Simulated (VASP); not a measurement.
# GdP (I4/mmm) in VASP: single point with PBEsol

Aim: the single point of GdP with PBEsol.

Program: VASP 6.6.1. These are calculated values, not measurements. Logs are shortened: lines on timing, memory, paths and dates and some standing lists are left out, and cuts for length are marked.

### 1 The cell of the first run

Symmetry: I4/mmm, No. 139, tetragonal system. The conventional cell has a = 3.937 Å, b = 3.937 Å, c = 6.100 Å, α = 90.00°, β = 90.00°, γ = 90.00°. Within 3.7 Å of Gd (site symmetry 4/mmm) lie 6 P at 2.78 to 3.05 Å. Within 3.7 Å of P (site symmetry 4/mmm) lie 6 Gd at 2.78 to 3.05 Å.

### 2 Single point, PBEsol, collinear spin, ferromagnetic start

The input, INCAR:

```
SYSTEM = GdP
  PREC = Accurate
  ENCUT = 520
  EDIFF = 1E-6
  ISMEAR = -1
  SIGMA = 0.15
  LREAL = .FALSE.
  LASPH = .TRUE.
  NELM = 150
  ALGO = Normal
  ISIF = 2
  LWAVE = .FALSE.
  LCHARG = .TRUE.
  ISPIN = 2
  MAGMOM = 4.9 0
  LORBIT = 11
  LMAXMIX = 6
  GGA = PS
  LELF = .TRUE.
  LVHAR = .TRUE.
  NBANDS = 22
```

The input, KPOINTS:

```
Automatic mesh
0
G
  10 10 10
  0 0 0
```

The input, POSCAR:

```
GdP
1.0
    0.0000000000      2.7838398600      3.0502051228
    2.7838398600      0.0000000000      3.0502051228
    2.7838398600      2.7838398600      0.0000000000
Gd P
1 1
Direct
    0.0000000000      0.0000000000      0.0000000000
    0.5000000000      0.5000000000      0.5000000000
```

Potentials or basis: VASP PAW PBE potentials, release 64 (Gd, P).

Launch:

```console
> cat potpaw_PBE.64/Gd/POTCAR potpaw_PBE.64/P/POTCAR > POTCAR
> mpirun -np 1 vasp_std > vasp.out
```

OUTCAR:

```text
SYSTEM = GdP
   PREC = Accurate
   ENCUT = 520
   EDIFF = 1E-6
   ISMEAR = -1
   LREAL = .FALSE.
   LASPH = .TRUE.
   NELM = 150
   ISIF = 2
   ISPIN = 2
   LORBIT = 11
   GGA = PS

 ion  position               nearest neighbor table
   1  0.000  0.000  0.000-   2 2.78   2 2.78   2 2.78   2 2.78   2 3.05   2 3.05
   2  0.500  0.500  0.500-   1 2.78   1 2.78   1 2.78   1 2.78   1 3.05   1 3.05

  LATTYP: Found a body centered tetragonal cell.
 ALAT       =     3.9369440855
 C/A-ratio  =     1.5495293083

  Lattice vectors:

 A1 = (  -2.7838398600,   0.0000000000,   3.0502051228)
 A2 = (   2.7838398600,   0.0000000000,   3.0502051228)
 A3 = (   0.0000000000,   2.7838398600,  -3.0502051228)

Analysis of symmetry for initial positions (statically):
=====================================================================
 Subroutine PRICEL returns:
 Original cell was already a primitive cell.

 Routine SETGRP: Setting up the symmetry group for a
 body centered tetragonal supercell.

 Subroutine GETGRP returns: Found 16 space group operations
 (whereof 16 operations were pure point group operations)
 out of a pool of 16 trial point group operations.

The static configuration has the point symmetry D_4h.

Analysis of symmetry for dynamics (positions and initial velocities):
=====================================================================
 Subroutine PRICEL returns:
 Original cell was already a primitive cell.

 Routine SETGRP: Setting up the symmetry group for a
 body centered tetragonal supercell.

 Subroutine GETGRP returns: Found 16 space group operations
 (whereof 16 operations were pure point group operations)
 out of a pool of 16 trial point group operations.

The dynamic configuration has the point symmetry D_4h.

Analysis of structural, dynamic, and magnetic symmetry:
=====================================================================
 Subroutine PRICEL returns:
 Original cell was already a primitive cell.

 Routine SETGRP: Setting up the symmetry group for a
 body centered tetragonal supercell.

 Subroutine GETGRP returns: Found 16 space group operations
 (whereof 16 operations were pure point group operations)
 out of a pool of 16 trial point group operations.

[... 116 lines left out ...]
   EFERMI_NEDOS =   21; number of points for ismear=-14 and -15
   IALGO  =     38    algorithm
   IMIX   =      4    mixing-type and parameters
     AMIX     =   0.40;   BMIX     =  1.00
     AMIX_MAG =   1.60;   BMIX_MAG =  1.00
  volume/ion in A,a.u.               =      23.64       159.52
  Fermi-wavevector in a.u.,A,eV,Ry     =   1.287562  2.433140 22.555966  1.657817
  Thomas-Fermi vector in A             =   2.419569
   LORBIT       =     11    0 simple, 1 ext, 2 COOP (PROOUT), +10 PAW based schemes
   GGA     = PS    functional components
   LHFCALC =     F    Hartree Fock is set to
   AEXX    =    0.0000 exact exchange contribution
   IVDW    =     0    specifies the selected vdW correction
   LEPSILON=     F    determine dielectric tensor
   LRPA    =     F    only Hartree local field effects (RPA)
 spin polarized calculation
  energy-cutoff  :      520.00
  volume of cell :       47.28
 maximum number of plane-waves:      1292
   NGX = 15   NGY = 15   NGZ = 15

 number of electron      22.9999998 magnetization       6.9710964

 Free energy of the ion-electron system (eV)
  ---------------------------------------------------
  ext. energy  EPLUGINS =         0.00000000
  ---------------------------------------------------
  free energy    TOTEN  =       -20.94575939 eV

  energy without entropy =      -20.91959516  energy(sigma->0) =      -20.93267728

 E-fermi :   3.9363     XC(G=0): -10.4787

 val. band max:        3.9303668473   @ k =   0.1000   0.0000   0.1000
 cond. band min:       3.9366626926   @ k =   0.1000   0.0000   0.1000
 fundamental gap:      0.0062958453
 Fermi energy:         3.9363383762

 spin component 1

 k-point     1 :       0.0000    0.0000    0.0000
  band No.  band energies     occupation
      1     -40.5343      1.00000
      2     -17.8503      1.00000
      3     -17.8217      1.00000
      4     -17.8217      1.00000
      5      -6.3124      1.00000
      6      -0.2301      1.00000
[... 589 lines left out ...]
     21      10.2289      0.00000
     22      12.9095      0.00000

 [... further k-points ...]

 spin component 2

 k-point     1 :       0.0000    0.0000    0.0000
  band No.  band energies     occupation
      1     -37.4327      1.00000
      2     -15.6398      1.00000
      3     -15.6059      1.00000
      4     -15.6059      1.00000
      5      -6.2660      1.00000
      6       3.5603      0.92462
[... 589 lines left out ...]
     21      11.0781      0.00000
     22      13.2241      0.00000

 [... further k-points ...]

------------------------ aborting loop because EDIFF is reached ----------------------------------------

  FORCE on cell =-STRESS in cart. coord.  units (eV):
  Direction    XX          YY          ZZ          XY          YZ          ZX
  --------------------------------------------------------------------------------------
  -------------------------------------------------------------------------------------
  Total        0.5632685      0.5632685     -2.9993033      0.0000000      0.0000000     -0.0000000
  in kB       19.0887963     19.0887963   -101.6443942      0.0000000      0.0000000     -0.0000000
  external PRESSURE =     -21.1556006 kB  Pullay stress =       0.0000000 kB

 VOLUME and BASIS-vectors are now :
 -----------------------------------------------------------------------------
  energy-cutoff  :      520.00
  volume of cell :       47.28
      direct lattice vectors                 reciprocal lattice vectors
     0.000000000  2.783839860  3.050205123    -0.179608032  0.179608032  0.163923402
     2.783839860  0.000000000  3.050205123     0.179608032 -0.179608032  0.163923402
     2.783839860  2.783839860  0.000000000     0.179608032  0.179608032 -0.163923402

 POSITION                                       TOTAL-FORCE (eV/Angst)
 -----------------------------------------------------------------------------------
      0.00000      0.00000      0.00000        -0.000000      0.000000      0.000000
      2.78384      2.78384      3.05021         0.000000     -0.000000      0.000000
 -----------------------------------------------------------------------------------
    total drift:                                0.000000     -0.000000     -0.000000

  FREE ENERGIE OF THE ION-ELECTRON SYSTEM (eV)
  ---------------------------------------------------
  free  energy   TOTEN  =       -20.9457593929 eV

  energy  without entropy=      -20.9195951623  energy(sigma->0) =      -20.93267728

 total charge

# of ion       s       p       d       f       tot
--------------------------------------------------
    1        2.026   5.609   0.532   6.999  15.166
    2        1.030   1.520   0.000   0.000   2.550
--------------------------------------------------
tot          3.056   7.129   0.532   6.999  17.716

 magnetization (x)

# of ion       s       p       d       f       tot
--------------------------------------------------
    1       -0.005  -0.075   0.075   6.798   6.794
    2       -0.008  -0.055   0.000   0.000  -0.063
--------------------------------------------------
tot         -0.013  -0.129   0.075   6.798   6.731
```

stdout:

```text
POSCAR found type information on POSCAR GdP
 POSCAR found :  2 types and       2 ions
 scaLAPACK will be used
 -----------------------------------------------------------------------------
|                                                                             |
|                                                                             |
|     You enforced a specific xc type in the INCAR file but a different       |
|     I HOPE YOU KNOW WHAT YOU ARE DOING!                                     |
|                                                                             |
 -----------------------------------------------------------------------------

 LDA part: xc-table for (Slater+PW92), standard interpolation
 POSCAR, INCAR and KPOINTS ok, starting setup
 FFT: planning ... GRIDC
 FFT: planning ... GRID_SOFT
 FFT: planning ... GRID
 WAVECAR not read
 entering main loop
```

It took 13 min on 1 thread of Oxide Virtual Turin-like, shared host; peak memory 0.31 GiB.

Results:

| Property | Result |
| --- | --- |
| Free energy | -20.9458 eV |
| Pressure | -2.1 GPa |
| Band gap on the k mesh | zero (filled and empty bands overlap) |
| Net moment | 6.97 μB per cell |
| Site moments | Gd +6.79; P -0.06 μB |
| Valence electrons inside the program's atomic spheres | Gd 15.17; P 2.55 |

Stress tensor (GPa, compression positive):
```
  1.91   0.00   0.00
  0.00   1.91   0.00
  0.00   0.00 -10.16
```

Levels at points of the mesh, in eV from the Fermi level:
Spin up:
```tsv
k point	band 12	band 13	band 14	band 15	band 16	band 17	band 18	band 19
(0.00, 0.00, 0.00)	-4.01	0.49	0.77	0.82	0.82	1.53	1.58	1.58
(0.50, 0.00, 0.00)	-3.98	-3.97	-2.16	-2.10	3.95	4.06	4.25	4.51
(0.50, 0.50, 0.00)	-4.04	-2.63	-0.68	-0.02	-0.02	3.09	4.51	4.94
(0.50, 0.00, 0.50)	-4.00	-2.08	-0.64	-0.49	-0.42	3.17	4.46	4.47
```
Spin down:
```tsv
k point	band 4	band 5	band 6	band 7	band 8	band 9	band 10	band 11	band 12	band 13
(0.00, 0.00, 0.00)	-19.54	-10.20	-0.38	-0.22	-0.22	1.06	1.28	1.29	1.29	1.36
(0.50, 0.00, 0.00)	-19.55	-8.41	-4.04	-1.98	-1.91	1.01	1.10	1.11	1.19	1.23
(0.50, 0.50, 0.00)	-19.64	-9.40	-2.40	-0.52	-0.52	-0.21	1.18	1.18	1.18	1.20
(0.50, 0.00, 0.50)	-19.68	-9.28	-1.78	-0.87	-0.67	-0.20	1.12	1.20	1.22	1.23
```

Caveat: the PAW data sets were made with another functional, which shifts forces and pressure a little; spin-orbit coupling is left out, which moves the levels of the heavy elements; a cell with one magnetic atom can't hold antiferromagnetic order, which such compounds often take; semilocal functionals describe open f shells poorly, which spoils levels, moments and volumes. The state reached can hang on the start; a lower one may exist.
